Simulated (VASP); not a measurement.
# Ti15AlHO32 (a cell with a defect) in VASP: single point with PBE

Aim: the single point of Ti15AlHO32 (a cell with a defect) with PBE.

Program: VASP 6.6.1. These are calculated values, not measurements. Logs are shortened: lines on timing, memory, paths and dates and some standing lists are left out, and cuts for length are marked.

**1. The cell of the first run**

The cell holds a defect, 49 atoms: a = 8.846 Å, b = 8.846 Å, c = 8.846 Å, α = 95.85°, β = 116.68°, γ = 116.68°.

**2. Single point, PBE**

Input file INCAR:

```
SYSTEM = Ti15AlHO32
PREC = Accurate ; ENCUT = 520
EDIFF = 1E-6 ; ISMEAR = 0
SIGMA = 0.01 ; LREAL = Auto
LASPH = .True. ; NELM = 120
ALGO = Normal ; ISIF = 2
LWAVE = .False. ; LCHARG = .False.
GGA = PE ; NBANDS = 218
GGA_COMPAT = .False. ; KPAR = 2
NCORE = 2
```

Input file KPOINTS:

```
Automatic mesh
0
Gamma
  2 2 2
  0.5 0.5 0.5
```

Input file POSCAR:

```
Ti15AlHO32
1.0
    4.6432749960      4.6432749960     -5.9277640715
   -4.6432749960      4.6432749960      5.9277640715
    4.6432749960     -4.6432749960      5.9277640715
Al Ti O H
1 15 32 1
Direct
    0.5042812816      0.0085653398      0.4996846235
    0.4887295451      0.2420750404      0.7469834264
    0.4924788961      0.4877934033      0.0067056889
    0.5125028139      0.7596567494      0.2366089053
    0.0119548584      0.5066425677      0.5058894922
    0.0157168965      0.7621223623      0.7534090593
    0.0172511319      0.0142639247      0.0084844025
    0.0132993445      0.2600161772      0.2571449952
    0.5065940056      0.3728507601      0.3886408340
    0.5206354414      0.6253712444      0.6493560120
    0.5055379152      0.8887930878      0.8658626085
    0.5160112639      0.1256809172      0.1424017207
    0.0173216053      0.8821950144      0.3773863973
   -0.0171108128      0.1225718107      0.6211840565
    0.0070791744      0.3866587933      0.8814049260
   -0.0114655681      0.6277799315      0.1129592026
    0.3094183662      0.1570145187      0.1543322667
    0.3100855466      0.4056021340      0.4067823267
    0.3096184633      0.6546945365      0.6571331228
    0.3093773361      0.9053694764      0.9039056912
    0.8090720675      0.6551586782      0.1556030893
    0.8037149042      0.9045379288      0.4044707774
    0.7990696259      0.1475169763      0.6486738714
    0.8074263381      0.4047385884      0.9038927566
    0.5014887411      0.5330791557      0.2227174453
    0.4760325467      0.7722324013      0.4665861640
    0.5020639131      0.0285185970      0.7175041103
    0.5012884474      0.2775022314      0.9713625620
    0.0032585401      0.0311848686      0.2235796808
    0.0014301542      0.2799956923      0.4729739206
    0.0014094225      0.5300230333      0.7226716555
    0.0018687504      0.7810081935      0.9725046041
    0.6988892106      0.3522031842      0.3475949681
    0.6986203192      0.6030182987      0.5990008106
    0.6992075970      0.8520471745      0.8483980047
    0.6984848572      0.1012159332      0.0983829165
    0.2012563696      0.8554057579      0.3488775651
    0.1986503767      0.1002118915      0.5976864748
    0.1949647035      0.3481337018      0.8474113503
    0.1965780439      0.6010041797      0.0956813962
    0.5053865508      0.2247687943      0.5276656963
    0.5049013116      0.4733267662      0.7810736163
    0.5040832805      0.7237458732      0.0263192477
    0.5043360332      0.9782386079      0.2833329683
    0.0056818020      0.7272738581      0.5300571267
    0.0048121567      0.9764407741      0.7793593112
    0.0045102985      0.2266609874      0.0297362280
    0.0143074283      0.4818597052      0.2842429145
    0.3271096368     -0.3128195719      0.3973380936
```

Potentials or basis: VASP PAW PBE potentials, release 64 (Al, Ti_sv, O, H).

The run is started by

```sh
> cat potpaw_PBE.64/Al/POTCAR potpaw_PBE.64/Ti_sv/POTCAR potpaw_PBE.64/O/POTCAR potpaw_PBE.64/H/POTCAR > POTCAR
> mpirun -np 4 vasp_std > vasp.out
```

OUTCAR:

```text
SYSTEM = Ti15AlHO32
   PREC = Accurate
   ENCUT = 520
   EDIFF = 1E-6
   ISMEAR = 0
   LREAL = Auto
   LASPH = .True.
   NELM = 120
   ISIF = 2
   GGA = PE

 ion  position               nearest neighbor table
   1  0.504  0.009  0.500-  41 1.90  44 1.91  27 1.93  23 1.94  26 1.96  37 1.99   2 2.95   4 3.09

   2  0.489  0.242  0.747-  38 1.91  28 1.92  27 1.94  42 1.97  41 2.01  24 2.09   1 2.95
   3  0.492  0.488  0.007-  25 1.87  28 1.90  39 1.96  43 2.03  42 2.04  21 2.08   4 2.87
   4  0.513  0.760  0.237-  43 1.82  22 1.92  25 1.95  44 1.98  40 2.08  26 2.20   3 2.87   1 3.09
[... 14 lines left out ...]
  17  0.309  0.157  0.154-   7 1.92   9 1.98  12 2.01
  18  0.310  0.406  0.407-   8 1.95   9 1.96  10 2.04
  19  0.310  0.655  0.657-   5 1.95  11 1.96  10 2.03
  20  0.309  0.905  0.904-   6 1.93  11 1.97  12 2.02
  21  0.809  0.655  0.156-  16 1.89  13 1.98   3 2.08
  22  0.804  0.905  0.404-  14 1.92   4 1.92  13 2.10
  23  0.799  0.148  0.649-  14 1.85   1 1.94  15 2.08
  24  0.807  0.405  0.904-  16 1.91  15 1.94   2 2.09
  25  0.501  0.533  0.223-   3 1.87   4 1.95   9 2.14
  26  0.476  0.772  0.467-  49 0.98   1 1.96  10 2.18   4 2.20
  27  0.502  0.029  0.718-  11 1.89   1 1.93   2 1.94
  28  0.501  0.278  0.971-   3 1.90   2 1.92  12 2.12
  29  0.003  0.031  0.224-   7 1.96   8 1.97  13 1.99
  30  0.001  0.280  0.473-   5 1.95   8 1.95  14 2.01
  31  0.001  0.530  0.723-   5 1.96   6 1.98  15 1.98
  32  0.002  0.781  0.973-  16 1.93   7 1.99   6 1.99
[... 14 lines left out ...]
  47  0.005  0.227  0.030-   7 1.93   8 1.96  15 2.03
  48  0.014  0.482  0.284-   8 1.95   5 1.96  16 2.09
  49  0.327  0.687  0.397-  26 0.98

  LATTYP: Found a body centered tetragonal cell.
 ALAT       =     9.2865499920
 C/A-ratio  =     1.2766342886

  Lattice vectors:

 A1 = (   4.6432749960,  -4.6432749960,  -5.9277640715)
 A2 = (  -4.6432749960,   4.6432749960,  -5.9277640715)
 A3 = (   4.6432749960,   4.6432749960,   5.9277640715)

Analysis of symmetry for initial positions (statically):
=====================================================================
 Subroutine PRICEL returns:
 Original cell was already a primitive cell.

 Routine SETGRP: Setting up the symmetry group for a
 body centered tetragonal supercell.

 Subroutine GETGRP returns: Found  1 space group operations
 (whereof  1 operations were pure point group operations)
 out of a pool of 16 trial point group operations.

The static configuration has the point symmetry C_1 .

Analysis of symmetry for dynamics (positions and initial velocities):
=====================================================================
 Subroutine PRICEL returns:
 Original cell was already a primitive cell.

 Routine SETGRP: Setting up the symmetry group for a
 body centered tetragonal supercell.

 Subroutine GETGRP returns: Found  1 space group operations
 (whereof  1 operations were pure point group operations)
 out of a pool of 16 trial point group operations.

The dynamic configuration has the point symmetry C_1 .

 Subroutine INISYM returns: Found  1 space group operations
 (whereof  1 operations are pure point group operations),
 and found     1 'primitive' translations

----------------------------------------------------------------------------------------

                                     Primitive cell

  volume of cell :     511.2104

  direct lattice vectors                    reciprocal lattice vectors
     4.643274996  4.643274996 -5.927764072     0.107682616  0.107682616  0.000000000
    -4.643274996  4.643274996  5.927764072     0.000000000  0.107682616  0.084348836
     4.643274996 -4.643274996  5.927764072     0.107682616  0.000000000  0.084348836

  length of vectors
     8.846377353  8.846377353  8.846377353     0.152286216  0.136785496  0.136785496

  position of ions in fractional coordinates (direct lattice)
     0.504281282  0.008565340  0.499684624
     0.488729545  0.242075040  0.746983426
     0.492478896  0.487793403  0.006705689
     0.512502814  0.759656749  0.236608905
     0.011954858  0.506642568  0.505889492
     0.015716897  0.762122362  0.753409059
[... 41 lines left out ...]
     0.014307428  0.481859705  0.284242914
     0.327109637  0.687180428  0.397338094

  ion indices of the primitive-cell ions
   primitive index   ion index
                 1           1
                 2           2
                 3           3
                 4           4
                 5           5
                 6           6
[... 41 lines left out ...]
                48          48
                49          49

----------------------------------------------------------------------------------------

 KPOINTS: Automatic mesh

Automatic generation of k-mesh.
 Grid dimensions read from file:
 generate k-points for:    2    2    2

 Generating k-lattice:

  Cartesian coordinates                     Fractional coordinates (reciprocal lattice)
     0.053841308  0.053841308  0.000000000     0.500000000  0.000000000  0.000000000
     0.000000000  0.053841308  0.042174418     0.000000000  0.500000000 -0.000000000
     0.053841308  0.000000000  0.042174418     0.000000000 -0.000000000  0.500000000

  Length of vectors
     0.076143108  0.068392748  0.068392748

  Shift w.r.t. Gamma in fractional coordinates (k-lattice)
     0.500000000  0.500000000  0.500000000

 Subroutine IBZKPT returns following result:
 ===========================================

 Found      4 irreducible k-points:

 Following reciprocal coordinates:
            Coordinates               Weight
  0.250000  0.250000  0.250000      2.000000
 -0.250000  0.250000  0.250000      2.000000
  0.250000 -0.250000  0.250000      2.000000
 -0.250000 -0.250000  0.250000      2.000000
   k-points           NKPTS =      4   k-points in BZ     NKDIM =      4   number of bands    NBANDS=    218
   number of dos      NEDOS =    301   number of ions     NIONS =     49
   total plane-waves  NPLWV = 343000
   dimension x,y,z NGX =    70 NGY =   70 NGZ =   70
   dimension x,y,z NGXF=   140 NGYF=  140 NGZF=  140
   ions per type =               1  15  32   1
   NGX,Y,Z   is equivalent  to a cutoff of  13.15, 13.15, 13.15 a.u.
   NGXF,Y,Z  is equivalent  to a cutoff of  26.31, 26.31, 26.31 a.u.
 SYSTEM =  Ti15AlHO32
   PREC   = accura    normal or accurate (medium, high low for compatibility)
   ISTART =      0    job   : 0-new  1-cont  2-samecut
   ICHARG =      2    charge: 1-file 2-atom 10-const
   ISPIN  =      1    spin polarized calculation?
   LNONCOLLINEAR =      F non collinear calculations
   LSORBIT =      F    spin-orbit coupling
   LASPH  =      T    aspherical Exc in radial PAW
   ENCUT  =  520.0 eV  38.22 Ry    6.18 a.u.  16.45 16.45 16.45*2*pi/ulx,y,z
   NELM   =    120;   NELMIN=  2; NELMDL= -5     # of ELM steps
   EDIFF  = 0.1E-05   stopping-criterion for ELM
   LREAL  =      T    real-space projection
   EDIFFG = 0.1E-04   stopping-criterion for IOM
   NSW    =      0    number of steps for IOM
   IBRION =     -1    ionic relax: 0-MD 1-quasi-New 2-CG
   NFREE  =      0    steps in history (QN), initial steepest desc. (CG)
   ISIF   =      2    stress and relaxation
   ISYM   =      2    0-nonsym 1-usesym 2-fastsym
   POTIM  = 0.5000    time-step for ionic-motion
   TEBEG  =    0.0;   TEEND  =   0.0 temperature during run
   PSTRESS=    0.0 pullay stress
   NELECT =     376.0000    total number of electrons
   NUPDOWN=      -1.0000    fix difference up-down
   EMIN   =  10.00;   EMAX   =-10.00  energy-range for DOS
   EFERMI =   0.00;   METHOD = LEGACY
   ISMEAR =     0;   SIGMA  =   0.01  broadening in eV -4-tet -1-fermi 0-gaus
   EFERMI_NEDOS =   21; number of points for ismear=-14 and -15
   IALGO  =     38    algorithm
   IMIX   =      4    mixing-type and parameters
     AMIX     =   0.40;   BMIX     =  1.00
     AMIX_MAG =   1.60;   BMIX_MAG =  1.00
  volume/ion in A,a.u.               =      10.43        70.40
  Fermi-wavevector in a.u.,A,eV,Ry     =   1.477761  2.792563 29.712099  2.183778
  Thomas-Fermi vector in A             =   2.592125
   LORBIT       =      0    0 simple, 1 ext, 2 COOP (PROOUT), +10 PAW based schemes
   GGA     = PE    functional components
   LHFCALC =     F    Hartree Fock is set to
   AEXX    =    0.0000 exact exchange contribution
   IVDW    =     0    specifies the selected vdW correction
   LEPSILON=     F    determine dielectric tensor
   LRPA    =     F    only Hartree local field effects (RPA)
 non-spin polarized calculation
 Gauss-broadening in eV      SIGMA  =   0.01
  energy-cutoff  :      520.00
  volume of cell :      511.21
 maximum number of plane-waves:     13798
 NGX is ok and might be reduce to    70
   NGX = 33   NGY = 33   NGZ = 33

 number of electron     376.0000009 magnetization

 Free energy of the ion-electron system (eV)
  ---------------------------------------------------
  ext. energy  EPLUGINS =         0.00000000
  ---------------------------------------------------
  free energy    TOTEN  =      -428.41679908 eV

  energy without entropy =     -428.41679908  energy(sigma->0) =     -428.41679908

 E-fermi :   4.5327     XC(G=0): -11.2484

 val. band max:        4.4503230360   @ k =  -0.2500   0.2500   0.2500
 cond. band min:       6.6276141215   @ k =   0.2500   0.2500   0.2500
 fundamental gap:      2.1772910854
 Fermi energy:         4.5327395235

 k-point     1 :       0.2500    0.2500    0.2500
  band No.  band energies     occupation
      1     -52.4025      2.00000
      2     -52.3637      2.00000
      3     -52.3617      2.00000
      4     -52.3469      2.00000
      5     -52.3366      2.00000
      6     -52.3324      2.00000
[... 801 lines left out ...]
    199       7.1960      0.00000
    200       7.2059      0.00000
 [bands above 200 left out]

------------------------ aborting loop because EDIFF is reached ----------------------------------------

  FORCE on cell =-STRESS in cart. coord.  units (eV):
  Direction    XX          YY          ZZ          XY          YZ          ZX
  --------------------------------------------------------------------------------------
  -------------------------------------------------------------------------------------
  Total        5.0445793      1.8615643      4.1646990     -2.8778254     -0.3710667     -0.0442874
  in kB       15.8101438      5.8343020     13.0525238     -9.0193516     -1.1629547     -0.1388006
  external PRESSURE =      11.5656565 kB  Pullay stress =       0.0000000 kB

 VOLUME and BASIS-vectors are now :
 -----------------------------------------------------------------------------
  energy-cutoff  :      520.00
  volume of cell :      511.21
      direct lattice vectors                 reciprocal lattice vectors
     4.643274996  4.643274996 -5.927764072     0.107682616  0.107682616  0.000000000
    -4.643274996  4.643274996  5.927764072     0.000000000  0.107682616  0.084348836
     4.643274996 -4.643274996  5.927764072     0.107682616  0.000000000  0.084348836

 POSITION                                       TOTAL-FORCE (eV/Angst)
 -----------------------------------------------------------------------------------
      4.62192      0.06111      0.02353         0.007613      0.000028     -0.005758
      4.61373     -0.07512      2.96583         0.023579      0.033229     -0.008221
      0.05289      4.52054      0.01198        -0.014769      0.045637     -0.019456
     -0.04896      4.80835      2.86763         0.010020     -0.037093      0.063611
      0.05201      0.05901      5.93119        -0.017813     -0.009026      0.002718
      0.03252      0.11344      8.89055        -0.008598     -0.028450      0.006374
[... 41 lines left out ...]
     -0.85116      0.98402      4.45646        -0.027160      0.029190      0.003841
      0.17304      2.86468      4.48974        -0.070268     -0.095890     -0.006220
 -----------------------------------------------------------------------------------
    total drift:                               -0.002781     -0.006131     -0.024715

  FREE ENERGIE OF THE ION-ELECTRON SYSTEM (eV)
  ---------------------------------------------------
  free  energy   TOTEN  =      -428.4167990767 eV

  energy  without entropy=     -428.4167990767  energy(sigma->0) =     -428.41679908
```

Wall time 6.3 min (4 MPI ranks of Intel Xeon Platinum 8175M at 2.50GHz (Skylake/Cascade Lake), shared host); peak memory 0.55 GiB.

Results:

```yaml
Free_energy: -428.4168 eV
Pressure: 1.2 GPa
Largest_force: 0.119 eV/Å
Band_gap_on_the_k_mesh: 2.18 eV
```

Forces on the atoms (eV/Å):
```
Al   0.008  0.000 -0.006
Ti   0.024  0.033 -0.008
Ti  -0.015  0.046 -0.019
Ti   0.010 -0.037  0.064
Ti  -0.018 -0.009  0.003
Ti  -0.009 -0.028  0.006
Ti  -0.011 -0.029 -0.016
Ti  -0.011 -0.006  0.006
Ti  -0.018  0.032 -0.003
Ti  -0.053  0.011 -0.001
Ti   0.026 -0.024  0.004
Ti  -0.045  0.007 -0.013
Ti  -0.027 -0.032  0.041
Ti   0.022  0.027 -0.023
Ti  -0.013 -0.023 -0.033
Ti   0.038  0.002 -0.006
O    0.001  0.004 -0.006
O   -0.009 -0.004  0.014
O   -0.008 -0.007 -0.010
O   -0.003 -0.004  0.007
O   -0.033 -0.037  0.018
O    0.003 -0.002 -0.024
O   -0.052 -0.051  0.029
O   -0.040 -0.044 -0.013
O    0.048 -0.048  0.025
O    0.046  0.085  0.018
O   -0.026  0.024 -0.040
O    0.045 -0.041 -0.006
O    0.017 -0.023  0.000
O    0.023 -0.028 -0.001
O    0.014 -0.016  0.005
O   -0.002 -0.001  0.001
O    0.027  0.034  0.009
O    0.031  0.040 -0.010
O    0.037  0.041  0.019
O    0.030  0.030 -0.010
O    0.058  0.060 -0.034
O   -0.011 -0.012  0.018
O    0.005  0.006 -0.008
O    0.041  0.033  0.021
O    0.028 -0.025 -0.023
O    0.015 -0.012  0.012
O   -0.050  0.051 -0.042
O    0.030 -0.027  0.035
O   -0.027  0.025 -0.008
O   -0.021  0.022  0.002
O   -0.028  0.025  0.006
O   -0.027  0.029  0.004
H   -0.070 -0.096 -0.006
```
